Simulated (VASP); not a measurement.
# MgSi11N15 (a cell with a defect) in VASP: settings compared

The runs below take MgSi11N15 (a cell with a defect) through single point, with PBE, LDA.

Everything below comes from runs of VASP 6.6.1. Logs are shortened: lines on timing, memory, paths and dates and some standing lists are left out, and cuts for length are marked.

### Step 1. The cell of the first run

The cell holds a defect, 27 atoms: a = 7.663 Å, b = 7.663 Å, c = 5.852 Å, α = 90.00°, β = 90.00°, γ = 120.00°.

### Step 2. Single point, PBE

Input file INCAR:

```
PREC     = Accurate       # precision mode
ENCUT    = 520            # plane-wave cutoff, eV
EDIFF    = 1E-6           # SCF threshold, eV
ISMEAR   = 0              # smearing method
SIGMA    = 0.01           # smearing width, eV
LREAL    = F              # projectors in reciprocal space
LASPH    = T              # aspherical terms in the spheres
NELM     = 120            # most SCF steps
ALGO     = Normal         # electronic algorithm
ISIF     = 2              # what is computed and relaxed
LWAVE    = F              # write WAVECAR
LCHARG   = F              # write CHGCAR
GGA      = PE             # functional
NELECT   = 120.0        
NBANDS   = 80             # bands
GGA_COMPAT= F
```

Input file KPOINTS:

```
Automatic mesh
0
Gamma
  1 1 1
  0.25 0.25 0.25
```

Input file POSCAR:

```
MgSi11N15
1.0
    7.6633883300      0.0000000000      0.0000000000
   -3.8316941700      6.6366889800      0.0000000000
    0.0000000000      0.0000000000      5.8522780000
Si N Mg
11 15 1
Direct
    0.2209351189      0.8094487574      0.3639273494
    0.3962736149      0.2298907002      0.1281464336
    0.8071530228      0.5816266762      0.1282174407
    0.1764680817      0.3951547632      0.3722848734
    0.5839546303      0.7664010893      0.3659804641
    0.7654816845      0.1821722504      0.1276393605
    0.2208634166      0.8092139017      0.8894560543
    0.9358929935      0.7445223068      0.6274974583
    0.1774489189      0.3952648762      0.8803591375
    0.5841653701      0.7669388775      0.8865406919
    0.8093546815      0.0871306291      0.6267136407
    0.3280312631      0.6593560593      0.3805597232
    0.6554278002      0.3267332496      0.1315669768
    0.9574977901      0.6579511525      0.3663658113
    0.2983307776      0.9643435544      0.1269032702
    0.6706385625      0.7058823998      0.1263999124
    0.3406310973      0.3128289605      0.3657798402
    0.0253312700      0.3281028775      0.1258013013
    0.6848342467      0.0292545346      0.3712080645
    0.3282194636      0.6593371556      0.8671658805
    0.9569097024      0.6580470790      0.8892472282
    0.2126948173      0.9167719365      0.6271746660
    0.7231604837      0.7798115764      0.6266876287
    0.3443012274      0.3157492438      0.8898341516
    0.0288947682      0.3083409070      0.6268378905
    0.6840752902      0.0303919999      0.8821123176
    0.4178263286      0.2162798669      0.6273801712
```

Potentials or basis: VASP PAW PBE potentials, release 64 (Si, N, Mg).

Command:

```console
$ cat potpaw_PBE.64/Si/POTCAR potpaw_PBE.64/N/POTCAR potpaw_PBE.64/Mg/POTCAR > POTCAR
$ mpirun -np 1 vasp_std > vasp.out
```

OUTCAR:

```text
PREC = Accurate
   ENCUT = 520
   EDIFF = 1E-6
   ISMEAR = 0
   LREAL = F
   LASPH = T
   NELM = 120
   ISIF = 2
   GGA = PE
   NELECT = 120.0

 ion  position               nearest neighbor table
   1  0.221  0.809  0.364-  12 1.72  15 1.73  14 1.75  22 1.76   8 2.51   7 2.78   5 2.96   4 3.02
                             7 3.08   3 3.08  27 3.11   2 3.12
   2  0.396  0.230  0.128-  17 1.67  24 1.67  13 1.74  15 1.78  27 2.93   4 2.94  27 2.94   9 2.94
                             3 2.95   6 3.03   1 3.12   7 3.13
   3  0.807  0.582  0.128-  13 1.70  14 1.71  21 1.72  16 1.73   6 2.91   2 2.95   5 3.05  10 3.06
                             1 3.08   7 3.08   8 3.14   8 3.14
   4  0.176  0.395  0.372-  17 1.67  18 1.76  12 1.76  25 1.79   9 2.88   2 2.94   9 2.97   5 2.99
                            11 3.01   1 3.02   6 3.08  27 3.17
   5  0.584  0.766  0.366-  12 1.71  16 1.71  19 1.76  23 1.83  11 2.67  10 2.81   1 2.96   4 2.99
                            10 3.05   3 3.05   6 3.10
   6  0.765  0.182  0.128-  13 1.70  18 1.73  19 1.75  26 1.76   3 2.91   2 3.03  11 3.07  11 3.08
                             4 3.08   9 3.09   5 3.10  10 3.10
   7  0.221  0.809  0.889-  20 1.72  15 1.73  21 1.76  22 1.76   8 2.51   1 2.78  10 2.96   9 3.02
                             1 3.08   3 3.08  27 3.11   2 3.13
   8  0.936  0.745  0.627-  14 1.71  21 1.71  23 1.78  22 1.86   7 2.51   1 2.51   3 3.14   3 3.14

   9  0.177  0.395  0.880-  24 1.67  18 1.76  20 1.76  25 1.78   4 2.88   2 2.94   4 2.97  10 2.99
                            11 3.01   7 3.02   6 3.09  27 3.16
  10  0.584  0.767  0.887-  20 1.71  16 1.71  26 1.77  23 1.83  11 2.66   5 2.81   7 2.96   9 2.99
                             5 3.05   3 3.06   6 3.10
  11  0.809  0.087  0.627-  25 1.69  19 1.71  26 1.71  23 2.10  10 2.66   5 2.67   4 3.01   9 3.01
                             6 3.07   6 3.08
  12  0.328  0.659  0.381-   5 1.71   1 1.72   4 1.76
  13  0.655  0.327  0.132-   6 1.70   3 1.70   2 1.74
  14  0.957  0.658  0.366-   8 1.71   3 1.71   1 1.75
  15  0.298  0.964  0.127-   1 1.73   7 1.73   2 1.78
  16  0.671  0.706  0.126-   5 1.71  10 1.71   3 1.73
  17  0.341  0.313  0.366-   4 1.67   2 1.67  27 1.92
  18  0.025  0.328  0.126-   6 1.73   9 1.76   4 1.76
  19  0.685  0.029  0.371-  11 1.71   6 1.75   5 1.76
  20  0.328  0.659  0.867-  10 1.71   7 1.72   9 1.76
  21  0.957  0.658  0.889-   8 1.71   3 1.72   7 1.76
  22  0.213  0.917  0.627-   7 1.76   1 1.76   8 1.86  27 2.03
  23  0.723  0.780  0.627-   8 1.78  10 1.83   5 1.83  11 2.10
  24  0.344  0.316  0.890-   9 1.67   2 1.67  27 1.92
  25  0.029  0.308  0.627-  11 1.69   9 1.78   4 1.79
  26  0.684  0.030  0.882-  11 1.71   6 1.76  10 1.77
  27  0.418  0.216  0.627-  17 1.92  24 1.92  22 2.03   2 2.93   2 2.94   7 3.11   1 3.11   9 3.16
                             4 3.17

  LATTYP: Found a hexagonal cell.
 ALAT       =     7.6633883300
 C/A-ratio  =     0.7636671597

  Lattice vectors:

 A1 = (   7.6633883300,   0.0000000000,   0.0000000000)
 A2 = (  -3.8316941700,   6.6366889800,   0.0000000000)
 A3 = (   0.0000000000,   0.0000000000,   5.8522780000)

Analysis of symmetry for initial positions (statically):
=====================================================================
 Subroutine PRICEL returns:
 Original cell was already a primitive cell.

 Routine SETGRP: Setting up the symmetry group for a
 hexagonal supercell.

 Subroutine GETGRP returns: Found  1 space group operations
 (whereof  1 operations were pure point group operations)
 out of a pool of 24 trial point group operations.

The static configuration has the point symmetry C_1 .

Analysis of symmetry for dynamics (positions and initial velocities):
=====================================================================
 Subroutine PRICEL returns:
 Original cell was already a primitive cell.

 Routine SETGRP: Setting up the symmetry group for a
 hexagonal supercell.

 Subroutine GETGRP returns: Found  1 space group operations
 (whereof  1 operations were pure point group operations)
 out of a pool of 24 trial point group operations.

The dynamic configuration has the point symmetry C_1 .

 Subroutine INISYM returns: Found  1 space group operations
 (whereof  1 operations are pure point group operations),
 and found     1 'primitive' translations

----------------------------------------------------------------------------------------

                                     Primitive cell

  volume of cell :     297.6441

  direct lattice vectors                    reciprocal lattice vectors
     7.663388330  0.000000000  0.000000000     0.130490582  0.075338772  0.000000000
    -3.831694170  6.636688980  0.000000000     0.000000000  0.150677545  0.000000000
     0.000000000  0.000000000  5.852278000     0.000000000  0.000000000  0.170873632

  length of vectors
     7.663388330  7.663388339  5.852278000     0.150677545  0.150677545  0.170873632

  position of ions in fractional coordinates (direct lattice)
     0.220935119  0.809448757  0.363927349
     0.396273615  0.229890700  0.128146434
     0.807153023  0.581626676  0.128217441
     0.176468082  0.395154763  0.372284873
     0.583954630  0.766401089  0.365980464
     0.765481685  0.182172250  0.127639360
[... 19 lines left out ...]
     0.684075290  0.030392000  0.882112318
     0.417826329  0.216279867  0.627380171

  ion indices of the primitive-cell ions
   primitive index   ion index
                 1           1
                 2           2
                 3           3
                 4           4
                 5           5
                 6           6
[... 19 lines left out ...]
                26          26
                27          27

----------------------------------------------------------------------------------------

 KPOINTS: Automatic mesh

Automatic generation of k-mesh.
 Grid dimensions read from file:
 generate k-points for:    1    1    1

 Generating k-lattice:

  Cartesian coordinates                     Fractional coordinates (reciprocal lattice)
     0.130490582  0.075338772  0.000000000     1.000000000  0.000000000  0.000000000
     0.000000000  0.150677545  0.000000000     0.000000000  1.000000000  0.000000000
     0.000000000  0.000000000  0.170873632     0.000000000  0.000000000  1.000000000

  Length of vectors
     0.150677545  0.150677545  0.170873632

  Shift w.r.t. Gamma in fractional coordinates (k-lattice)
     0.250000000  0.250000000  0.250000000

 Subroutine IBZKPT returns following result:
 ===========================================

 Found      6 irreducible k-points:

 Following reciprocal coordinates:
            Coordinates               Weight
  0.250000  0.250000  0.250000      2.000000
 -0.250000  0.500000  0.250000      2.000000
  0.500000  0.250000  0.250000      2.000000
 -0.250000 -0.250000  0.250000      2.000000
  0.250000  0.500000  0.250000      2.000000
  0.500000 -0.250000  0.250000      2.000000
   k-points           NKPTS =      6   k-points in BZ     NKDIM =      6   number of bands    NBANDS=     80
   number of dos      NEDOS =    301   number of ions     NIONS =     27
   total plane-waves  NPLWV = 172800
   dimension x,y,z NGX =    60 NGY =   60 NGZ =   48
   dimension x,y,z NGXF=   120 NGYF=  120 NGZF=   96
   ions per type =              11  15   1
   NGX,Y,Z   is equivalent  to a cutoff of  13.02, 13.02, 13.64 a.u.
   NGXF,Y,Z  is equivalent  to a cutoff of  26.03, 26.03, 27.27 a.u.
 SYSTEM =  unknown system
   PREC   = accura    normal or accurate (medium, high low for compatibility)
   ISTART =      0    job   : 0-new  1-cont  2-samecut
   ICHARG =      2    charge: 1-file 2-atom 10-const
   ISPIN  =      1    spin polarized calculation?
   LNONCOLLINEAR =      F non collinear calculations
   LSORBIT =      F    spin-orbit coupling
   LASPH  =      T    aspherical Exc in radial PAW
   ENCUT  =  520.0 eV  38.22 Ry    6.18 a.u.  14.25 14.25 10.88*2*pi/ulx,y,z
   NELM   =    120;   NELMIN=  2; NELMDL= -5     # of ELM steps
   EDIFF  = 0.1E-05   stopping-criterion for ELM
   LREAL  =      F    real-space projection
   EDIFFG = 0.1E-04   stopping-criterion for IOM
   NSW    =      0    number of steps for IOM
   IBRION =     -1    ionic relax: 0-MD 1-quasi-New 2-CG
   NFREE  =      0    steps in history (QN), initial steepest desc. (CG)
   ISIF   =      2    stress and relaxation
   ISYM   =      2    0-nonsym 1-usesym 2-fastsym
   POTIM  = 0.5000    time-step for ionic-motion
   TEBEG  =    0.0;   TEEND  =   0.0 temperature during run
   PSTRESS=    0.0 pullay stress
   NELECT =     120.0000    total number of electrons
   NUPDOWN=      -1.0000    fix difference up-down
   EMIN   =  10.00;   EMAX   =-10.00  energy-range for DOS
   EFERMI =   0.00;   METHOD = LEGACY
   ISMEAR =     0;   SIGMA  =   0.01  broadening in eV -4-tet -1-fermi 0-gaus
   EFERMI_NEDOS =   21; number of points for ismear=-14 and -15
   IALGO  =     38    algorithm
   IMIX   =      4    mixing-type and parameters
     AMIX     =   0.40;   BMIX     =  1.00
     AMIX_MAG =   1.60;   BMIX_MAG =  1.00
  volume/ion in A,a.u.               =      11.02        74.39
  Fermi-wavevector in a.u.,A,eV,Ry     =   1.209399  2.285432 19.900496  1.462645
  Thomas-Fermi vector in A             =   2.344977
   LORBIT       =      0    0 simple, 1 ext, 2 COOP (PROOUT), +10 PAW based schemes
   GGA     = PE    functional components
   LHFCALC =     F    Hartree Fock is set to
   AEXX    =    0.0000 exact exchange contribution
   IVDW    =     0    specifies the selected vdW correction
   LEPSILON=     F    determine dielectric tensor
   LRPA    =     F    only Hartree local field effects (RPA)
 non-spin polarized calculation
 Gauss-broadening in eV      SIGMA  =   0.01
  energy-cutoff  :      520.00
  volume of cell :      297.64
 maximum number of plane-waves:      8005
 NGX is ok and might be reduce to    60
   NGX = 29   NGY = 29   NGZ = 21

 number of electron     120.0000001 magnetization

 Free energy of the ion-electron system (eV)
  ---------------------------------------------------
  ext. energy  EPLUGINS =         0.00000000
  ---------------------------------------------------
  free energy    TOTEN  =      -218.94187481 eV

  energy without entropy =     -218.94187481  energy(sigma->0) =     -218.94187481

 E-fermi :   5.9655     XC(G=0): -10.4070

 val. band max:        5.8715553616   @ k =  -0.2500   0.5000   0.2500
 cond. band min:       9.4898115960   @ k =  -0.2500   0.5000   0.2500
 fundamental gap:      3.6182562344
 Fermi energy:         5.9654929629

 k-point     1 :       0.2500    0.2500    0.2500
  band No.  band energies     occupation
      1     -11.9597      2.00000
      2     -11.4161      2.00000
      3     -10.7485      2.00000
      4     -10.4411      2.00000
      5     -10.1570      2.00000
      6      -9.7934      2.00000
[... 64 lines left out ...]
     71      12.3309      0.00000
     72      12.5626      0.00000
[... 373 lines left out ...]
     71      12.2503      0.00000
     72      12.5785      0.00000
 [bands above 72 left out]

------------------------ aborting loop because EDIFF is reached ----------------------------------------

  FORCE on cell =-STRESS in cart. coord.  units (eV):
  Direction    XX          YY          ZZ          XY          YZ          ZX
  --------------------------------------------------------------------------------------
  -------------------------------------------------------------------------------------
  Total        0.0723781      0.4828427      5.4426703     -4.5623829      0.0423257      0.1218996
  in kB        0.3896017      2.5990763     29.2971494    -24.5586827      0.2278336      0.6561691
  external PRESSURE =      10.7619425 kB  Pullay stress =       0.0000000 kB

 VOLUME and BASIS-vectors are now :
 -----------------------------------------------------------------------------
  energy-cutoff  :      520.00
  volume of cell :      297.64
      direct lattice vectors                 reciprocal lattice vectors
     7.663388330  0.000000000  0.000000000     0.130490582  0.075338772  0.000000000
    -3.831694170  6.636688980  0.000000000     0.000000000  0.150677545  0.000000000
     0.000000000  0.000000000  5.852278000     0.000000000  0.000000000  0.170873632

 POSITION                                       TOTAL-FORCE (eV/Angst)
 -----------------------------------------------------------------------------------
     -1.40845      5.37206      2.12980        -0.078017     -0.042940      0.049541
      2.15593      1.52571      0.74995        -0.063708      0.095989     -0.049619
      3.95691      3.86008      0.75036        -0.030725     -0.041290     -0.050669
     -0.16177      2.62252      2.17871        -0.025142      0.026913     -0.000368
      1.53846      5.08637      2.14182         0.054470     -0.046563      0.012057
      5.16816      1.20902      0.74698         0.073447      0.067897     -0.088458
[... 19 lines left out ...]
      5.12588      0.20170      5.16237        -0.002050      0.043073      0.065728
      2.37325      1.43538      3.67160        -0.028165     -0.001788      0.012929
 -----------------------------------------------------------------------------------
    total drift:                                0.000306     -0.000499      0.000456

  FREE ENERGIE OF THE ION-ELECTRON SYSTEM (eV)
  ---------------------------------------------------
  free  energy   TOTEN  =      -218.9418748147 eV

  energy  without entropy=     -218.9418748147  energy(sigma->0) =     -218.94187481
```

Wall time 5 min (1 thread of Intel Xeon 6975P-C (Granite Rapids), shared host); peak memory 0.46 GiB.

What came out:

| Quantity | Value |
| --- | --- |
| Free energy | -218.9419 eV |
| Largest force | 0.162 eV/Å |

Forces in eV/Å, atoms in the order of the input:
```
Si  -0.078 -0.043  0.050
Si  -0.064  0.096 -0.050
Si  -0.031 -0.041 -0.051
Si  -0.025  0.027  0.000
Si   0.054 -0.047  0.012
Si   0.073  0.068 -0.088
Si  -0.037 -0.071  0.032
Si   0.038 -0.051  0.017
Si   0.006  0.033 -0.007
Si   0.023 -0.075  0.032
Si   0.052  0.110  0.038
N   -0.038 -0.047  0.068
N    0.080  0.075 -0.055
N   -0.006  0.066  0.040
N    0.020 -0.089 -0.031
N    0.016  0.003  0.015
N    0.064  0.001 -0.082
N   -0.100 -0.092  0.058
N   -0.036  0.100 -0.057
N   -0.047  0.011  0.082
N    0.056  0.068 -0.113
N    0.072  0.054 -0.025
N   -0.078  0.007  0.011
N    0.017 -0.044  0.050
N   -0.004 -0.160 -0.026
N   -0.002  0.043  0.066
Mg  -0.028 -0.002  0.013
```

Caveat: the k points lie up to 1.07 Å⁻¹ apart; the cell carries a net charge on a neutralising background, which shifts energy and pressure; the cell is charged against a uniform background, so pressure and absolute levels hang on convention.

### Step 3. Single point, LDA

Input file INCAR:

```
SYSTEM = MgSi11N15
ALGO = Normal
EDIFF = 1E-6
ENCUT = 520
GGA_COMPAT = .False.
ISIF = 2
ISMEAR = -1
LASPH = .True.
LCHARG = .False.
LREAL = .False.
LWAVE = .False.
NBANDS = 80
NELECT = 122.0
NELM = 120
PREC = Accurate
SIGMA = 0.01
```

KPOINTS is that of step 2.

Input file POSCAR:

```
MgSi11N15
1.0
    7.6633883346      0.0000000000      0.0000000000
   -3.8316941673      6.6366889768      0.0000000000
    0.0000000000      0.0000000000      5.8522779955
Si N Mg
11 15 1
Direct
    0.2304281122      0.8237692148      0.3768621142
    0.3900316166      0.2282024459      0.1268930723
    0.8198350972      0.5881831612      0.1260361321
    0.1774779070      0.4060047012      0.3695700562
    0.5915668646      0.7658036545      0.3745645737
    0.7658479364      0.1759883869      0.1258905888
    0.2301015954      0.8235940650      0.8715479564
    0.8295467889      0.5852650434      0.6251841000
    0.1786180596      0.4068826814      0.8793019884
    0.5916356569      0.7664845140      0.8737506513
    0.7755539462      0.1842194121      0.6246949108
    0.3346257623      0.6669466322      0.3673144655
    0.6566920258      0.3278744621      0.1289344724
    0.9657680359      0.6608042120      0.3712090152
    0.2934552191      0.9651796132      0.1243968733
    0.6793381020      0.7108897576      0.1241418323
    0.3259494280      0.3060102660      0.3614763052
    0.0236067901      0.3371674289      0.1237126437
    0.7018655457      0.0319242181      0.3782504948
    0.3348304834      0.6675759241      0.8760334891
    0.9649889758      0.6605236876      0.8801658936
    0.2916541564      0.9507195340      0.6244915026
    0.6729556888      0.6957993249      0.6247225262
    0.3321386680      0.3120534653      0.8923831117
    0.0345395641      0.3368594599      0.6249493448
    0.7000188228      0.0333059385      0.8725361141
    0.4365690964      0.2467773240      0.6260195885
```

Potentials or basis: VASP PAW LDA potentials, release 64 (Si, N, Mg).

Command:

```console
$ cat potpaw_LDA.64/Si/POTCAR potpaw_LDA.64/N/POTCAR potpaw_LDA.64/Mg/POTCAR > POTCAR
$ mpirun -np 1 vasp_std > vasp.out
```

Wall time 4.8 min (1 thread of Intel Xeon 6975P-C (Granite Rapids), shared host); peak memory 0.38 GiB.

Results (log left out):

- Free energy: -227.5908 eV
- Largest force: 0.318 eV/Å

Forces on the atoms (eV/Å):
```
Si   0.036 -0.068 -0.002
Si  -0.047  0.124 -0.071
Si  -0.053 -0.001 -0.054
Si   0.020  0.062  0.041
Si   0.030  0.004  0.049
Si   0.076  0.043 -0.061
Si   0.013 -0.059  0.080
Si   0.076  0.215  0.060
Si   0.094  0.020 -0.050
Si   0.022  0.015  0.005
Si   0.270 -0.096  0.084
N   -0.061  0.001  0.090
N    0.092  0.059 -0.042
N    0.004 -0.014  0.179
N    0.026 -0.119 -0.002
N   -0.050 -0.093  0.056
N    0.053  0.082 -0.302
N   -0.073 -0.102  0.089
N   -0.088  0.124 -0.231
N   -0.074 -0.012  0.090
N    0.071  0.000 -0.280
N    0.055 -0.073 -0.045
N   -0.165  0.021 -0.059
N   -0.083 -0.014  0.202
N   -0.085 -0.014 -0.017
N    0.029 -0.023  0.160
Mg  -0.189 -0.081  0.031
```

Levels at points of the mesh, in eV from the Fermi level:
| k point | band 57 | band 58 | band 59 | band 60 | band 61 | band 62 | band 63 | band 64 | band 65 | band 66 |
| --- | --- | --- | --- | --- | --- | --- | --- | --- | --- | --- |
| (0.25, 0.25, 0.25) | -1.11 | -0.93 | -0.80 | -0.63 | -0.28 | 2.35 | 3.89 | 4.28 | 4.65 | 4.88 |

Caveat: the k points lie up to 1.07 Å⁻¹ apart; the cell carries a net charge on a neutralising background, which shifts energy and pressure; the cell is charged against a uniform background, so pressure and absolute levels hang on convention.

[end of part 1 of 2]
